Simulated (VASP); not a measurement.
# Mg3Sb2 (P-3m1) in VASP: single point with RPBE

Aim: the single point of Mg3Sb2 with RPBE.

All numbers are computed with VASP 6.6.1; they aren't measurements. Logs are shortened: lines on timing, memory, paths and dates and some standing lists are left out, and cuts for length are marked.

## (1) Starting point

Symmetry: P-3m1, No. 164, trigonal system. Conventional cell: a = 4.642 Å, b = 4.642 Å, c = 7.341 Å, α = 90.00°, β = 90.00°, γ = 120.00°. Mg (site symmetry 3m) has 4 Sb at 2.87 to 2.98 Å as nearest neighbours. Mg (site symmetry -3m) is surrounded by 6 Sb at 3.15 Å. Sb (site symmetry 3m) is surrounded by 7 Mg at 2.87 to 3.15 Å.

## (2) Single point, RPBE

The input, INCAR:

```
PREC = Accurate ; ENCUT = 520
EDIFF = 1E-7 ; ISMEAR = 0
SIGMA = 0.01 ; LREAL = False
LASPH = True ; NELM = 60
ALGO = Normal ; ISIF = 2
LWAVE = False ; LCHARG = False
GGA = RP ; NBANDS = 16
```

The input, KPOINTS:

```
Automatic mesh
0
Gamma
  9 9 4
```

The input, POSCAR:

```
Mg3Sb2
1.0
    4.6420384411      0.0000000000      0.0000000000
   -2.3210192206      4.0201232154      0.0000000000
    0.0000000000      0.0000000000      7.3407416511
Mg Sb
3 2
Direct
    0.3333333333      0.6666666667      0.6327634815
    0.6666666667      0.3333333333      0.3672365185
    0.0000000000      0.0000000000      0.0000000000
    0.3333333333      0.6666666667      0.2266302356
    0.6666666667      0.3333333333      0.7733697644
```

Potentials or basis: VASP PAW PBE potentials, release 64 (Mg, Sb).

Started as:

```sh
> cat potpaw_PBE.64/Mg/POTCAR potpaw_PBE.64/Sb/POTCAR > POTCAR
> mpirun -np 1 vasp_std > vasp.out
```

OUTCAR:

```text
PREC = Accurate
   ENCUT = 520
   EDIFF = 1E-7
   ISMEAR = 0
   LREAL = False
   LASPH = True
   NELM = 60
   ISIF = 2
   GGA = RP

 ion  position               nearest neighbor table
   1  0.333  0.667  0.633-   5 2.87   5 2.87   5 2.87   4 2.98   2 3.31   2 3.31   2 3.31
   2  0.667  0.333  0.367-   4 2.87   4 2.87   4 2.87   5 2.98   1 3.31   1 3.31   1 3.31
   3  0.000  0.000  0.000-   4 3.15   5 3.15   5 3.15   4 3.15   5 3.15   4 3.15
   4  0.333  0.667  0.227-   2 2.87   2 2.87   2 2.87   1 2.98   3 3.15   3 3.15   3 3.15
   5  0.667  0.333  0.773-   1 2.87   1 2.87   1 2.87   2 2.98   3 3.15   3 3.15   3 3.15

  LATTYP: Found a hexagonal cell.
 ALAT       =     4.6420384411
 C/A-ratio  =     1.5813616678

  Lattice vectors:

 A1 = (   4.6420384411,   0.0000000000,   0.0000000000)
 A2 = (  -2.3210192206,   4.0201232154,   0.0000000000)
 A3 = (   0.0000000000,   0.0000000000,   7.3407416511)

Analysis of symmetry for initial positions (statically):
=====================================================================
 Subroutine PRICEL returns:
 Original cell was already a primitive cell.

 Routine SETGRP: Setting up the symmetry group for a
 hexagonal supercell.

 Subroutine GETGRP returns: Found 12 space group operations
 (whereof 12 operations were pure point group operations)
 out of a pool of 24 trial point group operations.

The static configuration has the point symmetry D_3d.

Analysis of symmetry for dynamics (positions and initial velocities):
=====================================================================
 Subroutine PRICEL returns:
 Original cell was already a primitive cell.

 Routine SETGRP: Setting up the symmetry group for a
 hexagonal supercell.

 Subroutine GETGRP returns: Found 12 space group operations
 (whereof 12 operations were pure point group operations)
 out of a pool of 24 trial point group operations.

The dynamic configuration has the point symmetry D_3d.

 Subroutine INISYM returns: Found 12 space group operations
 (whereof 12 operations are pure point group operations),
 and found     1 'primitive' translations

----------------------------------------------------------------------------------------

                                     Primitive cell

  volume of cell :     136.9897

  direct lattice vectors                    reciprocal lattice vectors
     4.642038441  0.000000000  0.000000000     0.215422602  0.124374297  0.000000000
    -2.321019221  4.020123215  0.000000000     0.000000000  0.248748595  0.000000000
     0.000000000  0.000000000  7.340741651     0.000000000  0.000000000  0.136226017

  length of vectors
     4.642038441  4.642038441  7.340741651     0.248748595  0.248748595  0.136226017

  position of ions in fractional coordinates (direct lattice)
     0.333333333  0.666666667  0.632763481
     0.666666667  0.333333333  0.367236519
     0.000000000  0.000000000  0.000000000
     0.333333333  0.666666667  0.226630236
     0.666666667  0.333333333  0.773369764

  ion indices of the primitive-cell ions
   primitive index   ion index
                 1           1
                 2           2
                 3           3
                 4           4
                 5           5

----------------------------------------------------------------------------------------

 KPOINTS: Automatic mesh

Automatic generation of k-mesh.
 Grid dimensions read from file:
 generate k-points for:    9    9    4

 Generating k-lattice:

  Cartesian coordinates                     Fractional coordinates (reciprocal lattice)
     0.023935845  0.013819366  0.000000000     0.111111111 -0.000000000  0.000000000
     0.000000000  0.027638733  0.000000000     0.000000000  0.111111111  0.000000000
     0.000000000  0.000000000  0.034056504     0.000000000  0.000000000  0.250000000

  Length of vectors
     0.027638733  0.027638733  0.034056504

  Shift w.r.t. Gamma in fractional coordinates (k-lattice)
     0.000000000  0.000000000  0.000000000

 Subroutine IBZKPT returns following result:
 ===========================================

 Found     43 irreducible k-points:

 Following reciprocal coordinates:
            Coordinates               Weight
  0.000000  0.000000  0.000000      1.000000
  0.111111  0.000000  0.000000      6.000000
  0.222222  0.000000  0.000000      6.000000
  0.333333 -0.000000  0.000000      6.000000
  0.444444  0.000000  0.000000      6.000000
  0.111111  0.111111  0.000000      6.000000
[... 16 lines left out ...]
  0.222222  0.111111  0.250000     12.000000
 -0.111111  0.333333  0.250000     12.000000
 [... further k-points ...]
   k-points           NKPTS =     43   k-points in BZ     NKDIM =     43   number of bands    NBANDS=     16
   number of dos      NEDOS =    301   number of ions     NIONS =      5
   total plane-waves  NPLWV =  72576
   dimension x,y,z NGX =    36 NGY =   36 NGZ =   56
   dimension x,y,z NGXF=    72 NGYF=   72 NGZF=  112
   ions per type =               3   2
   NGX,Y,Z   is equivalent  to a cutoff of  12.89, 12.89, 12.68 a.u.
   NGXF,Y,Z  is equivalent  to a cutoff of  25.79, 25.79, 25.36 a.u.
 SYSTEM =  unknown system
   PREC   = accura    normal or accurate (medium, high low for compatibility)
   ISTART =      0    job   : 0-new  1-cont  2-samecut
   ICHARG =      2    charge: 1-file 2-atom 10-const
   ISPIN  =      1    spin polarized calculation?
   LNONCOLLINEAR =      F non collinear calculations
   LSORBIT =      F    spin-orbit coupling
   LASPH  =      T    aspherical Exc in radial PAW
   ENCUT  =  520.0 eV  38.22 Ry    6.18 a.u.   8.63  8.63 13.65*2*pi/ulx,y,z
   NELM   =     60;   NELMIN=  2; NELMDL= -5     # of ELM steps
   EDIFF  = 0.1E-06   stopping-criterion for ELM
   LREAL  =      F    real-space projection
   EDIFFG = 0.1E-05   stopping-criterion for IOM
   NSW    =      0    number of steps for IOM
   IBRION =     -1    ionic relax: 0-MD 1-quasi-New 2-CG
   NFREE  =      0    steps in history (QN), initial steepest desc. (CG)
   ISIF   =      2    stress and relaxation
   ISYM   =      2    0-nonsym 1-usesym 2-fastsym
   POTIM  = 0.5000    time-step for ionic-motion
   TEBEG  =    0.0;   TEEND  =   0.0 temperature during run
   PSTRESS=    0.0 pullay stress
   NELECT =      16.0000    total number of electrons
   NUPDOWN=      -1.0000    fix difference up-down
   EMIN   =  10.00;   EMAX   =-10.00  energy-range for DOS
   EFERMI =   0.00;   METHOD = LEGACY
   ISMEAR =     0;   SIGMA  =   0.01  broadening in eV -4-tet -1-fermi 0-gaus
   EFERMI_NEDOS =   21; number of points for ismear=-14 and -15
   IALGO  =     38    algorithm
   IMIX   =      4    mixing-type and parameters
     AMIX     =   0.40;   BMIX     =  1.00
     AMIX_MAG =   1.60;   BMIX_MAG =  1.00
  volume/ion in A,a.u.               =      27.40       184.89
  Fermi-wavevector in a.u.,A,eV,Ry     =   0.800237  1.512229  8.712896  0.640380
  Thomas-Fermi vector in A             =   1.907495
   LORBIT       =      0    0 simple, 1 ext, 2 COOP (PROOUT), +10 PAW based schemes
   GGA     = RP    functional components
   LHFCALC =     F    Hartree Fock is set to
   AEXX    =    0.0000 exact exchange contribution
   IVDW    =     0    specifies the selected vdW correction
   LEPSILON=     F    determine dielectric tensor
   LRPA    =     F    only Hartree local field effects (RPA)
 non-spin polarized calculation
 Gauss-broadening in eV      SIGMA  =   0.01
  energy-cutoff  :      520.00
  volume of cell :      136.99
 maximum number of plane-waves:      3760
 NGX is ok and might be reduce to    36
   NGX = 17   NGY = 17   NGZ = 27

 number of electron      16.0000000 magnetization

 Free energy of the ion-electron system (eV)
  ---------------------------------------------------
  ext. energy  EPLUGINS =         0.00000000
  ---------------------------------------------------
  free energy    TOTEN  =       -13.42379587 eV

  energy without entropy =      -13.42379587  energy(sigma->0) =      -13.42379587

 E-fermi :   4.2802     XC(G=0):  -8.5302

 val. band max:        4.2110542002   @ k =   0.0000   0.0000   0.0000
 cond. band min:       4.4461170768   @ k =   0.0000   0.4444   0.2500
 fundamental gap:      0.2350628766
 Fermi energy:         4.2802347006

 k-point     1 :       0.0000    0.0000    0.0000
  band No.  band energies     occupation
      1      -5.8549      2.00000
      2      -4.7010      2.00000
      3      -0.5032      2.00000
      4       3.1550      2.00000
      5       3.1550      2.00000
      6       3.8255      2.00000
[... 8 lines left out ...]
     15       8.2244      0.00000
     16       9.1348      0.00000

 k-point     2 :       0.1111    0.0000    0.0000
  band No.  band energies     occupation
      1      -5.7749      2.00000
      2      -4.6550      2.00000
      3      -0.4006      2.00000
      4       2.4079      2.00000
      5       2.9286      2.00000
      6       3.0833      2.00000
[... 8 lines left out ...]
     15       8.2868      0.00000
     16       8.4909      0.00000

 k-point     3 :       0.2222    0.0000    0.0000
  band No.  band energies     occupation
      1      -5.5471      2.00000
      2      -4.5407      2.00000
      3      -0.1004      2.00000
      4       1.2527      2.00000
      5       2.0495      2.00000
      6       2.5327      2.00000
[... 8 lines left out ...]
     15       8.5348      0.00000
     16       9.0067      0.00000

 k-point     4 :       0.3333   -0.0000    0.0000
  band No.  band energies     occupation
      1      -5.2161      2.00000
      2      -4.4340      2.00000
      3       0.2220      2.00000
      4       0.4806      2.00000
      5       1.1806      2.00000
      6       2.2068      2.00000
[... 8 lines left out ...]
     15       9.5413      0.00000
     16       9.6701      0.00000
[... 324 lines left out ...]
 k-point    22 :       0.1111    0.1111    0.2500
  band No.  band energies     occupation
      1      -5.5066      2.00000
      2      -4.7735      2.00000
      3       0.1907      2.00000
      4       1.7863      2.00000
      5       1.9399      2.00000
      6       2.6885      2.00000
[... 8 lines left out ...]
     15       8.5393      0.00000
     16       8.9819      0.00000

 k-point    23 :       0.2222    0.1111    0.2500
  band No.  band energies     occupation
      1      -5.2354      2.00000
      2      -4.6190      2.00000
      3       0.2912      2.00000
      4       0.8495      2.00000
      5       1.4219      2.00000
      6       2.1702      2.00000
[... 8 lines left out ...]
     15       8.9896      0.00000
     16       9.3111      0.00000

 k-point    24 :      -0.1111    0.3333    0.2500
  band No.  band energies     occupation
      1      -5.2378      2.00000
      2      -4.6146      2.00000
      3       0.1549      2.00000
      4       1.0369      2.00000
      5       1.4749      2.00000
      6       2.1420      2.00000
[... 8 lines left out ...]
     15       9.0265      0.00000
     16       9.6792      0.00000

 [... further k-points ...]
[... 5 lines left out ...]
  --------------------------------------------------------------------------------------
  -------------------------------------------------------------------------------------
  Total       -0.0370445     -0.0370445     -0.0235895      0.0000000      0.0000000      0.0000000
  in kB       -0.4332572     -0.4332572     -0.2758934      0.0000000      0.0000000      0.0000000
  external PRESSURE =      -0.3808026 kB  Pullay stress =       0.0000000 kB

 VOLUME and BASIS-vectors are now :
 -----------------------------------------------------------------------------
  energy-cutoff  :      520.00
  volume of cell :      136.99
      direct lattice vectors                 reciprocal lattice vectors
     4.642038441  0.000000000  0.000000000     0.215422602  0.124374297  0.000000000
    -2.321019221  4.020123215  0.000000000     0.000000000  0.248748595  0.000000000
     0.000000000  0.000000000  7.340741651     0.000000000  0.000000000  0.136226017

 POSITION                                       TOTAL-FORCE (eV/Angst)
 -----------------------------------------------------------------------------------
     -0.00000      2.68008      4.64495        -0.000000      0.000000     -0.008696
      2.32102      1.34004      2.69579         0.000000     -0.000000      0.008696
      0.00000      0.00000      0.00000         0.000000      0.000000     -0.000000
     -0.00000      2.68008      1.66363         0.000000      0.000000     -0.009468
      2.32102      1.34004      5.67711        -0.000000      0.000000      0.009468
 -----------------------------------------------------------------------------------
    total drift:                               -0.000000     -0.000000     -0.000000

  FREE ENERGIE OF THE ION-ELECTRON SYSTEM (eV)
  ---------------------------------------------------
  free  energy   TOTEN  =       -13.4237958749 eV

  energy  without entropy=      -13.4237958749  energy(sigma->0) =      -13.42379587
```

Run time: 2 min. Hardware: 1 thread of Intel Xeon Platinum 8375C at 2.90GHz (Ice Lake), shared host; peak memory 0.29 GiB.

What came out:

- Free energy: -13.4238 eV
- Pressure: 0.0 GPa
- Largest force: 0.009 eV/Å
- Band gap on the k mesh: 0.24 eV, indirect (least direct gap 0.95 eV)

Forces on the atoms (eV/Å):
```
Mg   0.000  0.000 -0.009
Mg   0.000  0.000  0.009
Mg   0.000  0.000  0.000
Sb   0.000  0.000 -0.009
Sb   0.000  0.000  0.009
```

Caveat: the PAW data sets were made with another functional, which shifts forces and pressure a little; spin-orbit coupling is left out, which moves the levels of the heavy elements; an odd mesh through Γ misses points on the zone boundary, where band edges often lie. A hybrid or GW would open this gap; RPBE tends to underestimate it.
